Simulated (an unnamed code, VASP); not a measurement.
Given: the input of a run of VASP 6.6.1 on Mg3Ti.

INCAR

```
  ALGO = Normal
  EDIFF = 1E-7
  ENCUT = 520
  GGA = PE
  ISIF = 2
  ISMEAR = -1
  LASPH = True
  LCHARG = False
  LREAL = False
  LWAVE = False
  NBANDS = 17
  NELM = 100
  PREC = Accurate
  SIGMA = 0.05
```

The input KPOINTS:

```
k-points
0
Gamma
  9 5 5
```

File POSCAR:

```
Mg3Ti
1.0
    3.0468167757      0.0000000000      0.0000000000
    0.0000000000      5.0156832205      0.0000000000
    0.0000000000      0.0000000000      5.4378933627
Ti Mg
1 3
Direct
    0.5000000000      0.0000000000      0.1672950000
    0.5000000000      0.5000000000      0.8459570000
    0.0000000000      0.5000000000      0.3230030000
    0.0000000000      0.0000000000      0.6637450000
```

Potentials or basis: VASP PAW PBE potentials, release 64 (Ti_sv, Mg).

Launch:

```sh
$ cat potpaw_PBE.64/Ti_sv/POTCAR potpaw_PBE.64/Mg/POTCAR > POTCAR
$ mpirun -np 1 vasp_std > vasp.out
```

Q: Set up the same calculation for the unnamed code. Potentials there: unnamed-code PAW.

A: As run (the cutoff follows the program's own potentials):

Contents of input.yaml:

```yaml
crystal:
  lattice:
    - [3.0468167757, 0.0, 0.0]
    - [0.0, 5.0156832205, 0.0]
    - [0.0, 0.0, 5.4378933627]
  atoms:
    - { symbol: Ti, position: [0.5, 0.0, 0.167295] }
    - { symbol: Mg, position: [0.5, 0.5, 0.845957] }
    - { symbol: Mg, position: [0.0, 0.5, 0.323003] }
    - { symbol: Mg, position: [0.0, 0.0, 0.663745] }
hamiltonian:
  xc: pbe
  pseudopotentials: { kind: paw }
kpoints:
  mp_grid: { grid: [9, 5, 5] }
scf:
  occupations: { method: fermi_dirac, width: 0.05 }
output:
  forces: true
  stress: true
  eigenvalues: true
```

Potentials or basis: unnamed-code PAW.

Launch:

```sh
$ dft run input.yaml --threads 2 --pin off --max-ram 5120MiB --backend cpu --events-out ev --progress --plain --runs-dir out
```

Both were run:

|  | VASP | unnamed code | unnamed code less VASP |
| --- | --- | --- | --- |
| gap on the k mesh at the Fermi level (eV) | none | none | - |
| pressure (GPa) | 0.5 | 0.6 | +0.10 |
| largest component of the traceless stress (GPa) | 0.87 | 0.87 | -0.004 |
| rms of the force components (eV/Å) | 0.020 | 0.020 | -0.0003 |

Atom by atom the forces differ by 0.001 eV/Å (rms over components). A gap of «none» marks a metal or a gap that the smearing closes. The two sets of potentials don't hold the same shells in valence.

How long it took:

|  | VASP | unnamed code |
| --- | --- | --- |
| wall time | not given | 11 s |
| run on | 1 core | 2 threads |
| processor | Intel Xeon Platinum 8488C (Sapphire Rapids) | Intel Xeon at 2.5 GHz (Skylake/Cascade Lake) |
| launch command | `mpirun -np 1 vasp_std > vasp.out` | `dft run input.yaml --threads 2 --pin off --max-ram 5120MiB --backend cpu --events-out ev --progress --plain --runs-dir out` |

Each run was timed once on a shared host, so it is rough. A time includes anything else that the run computed. The unnamed code was a development build. These times show the scale of the cost.
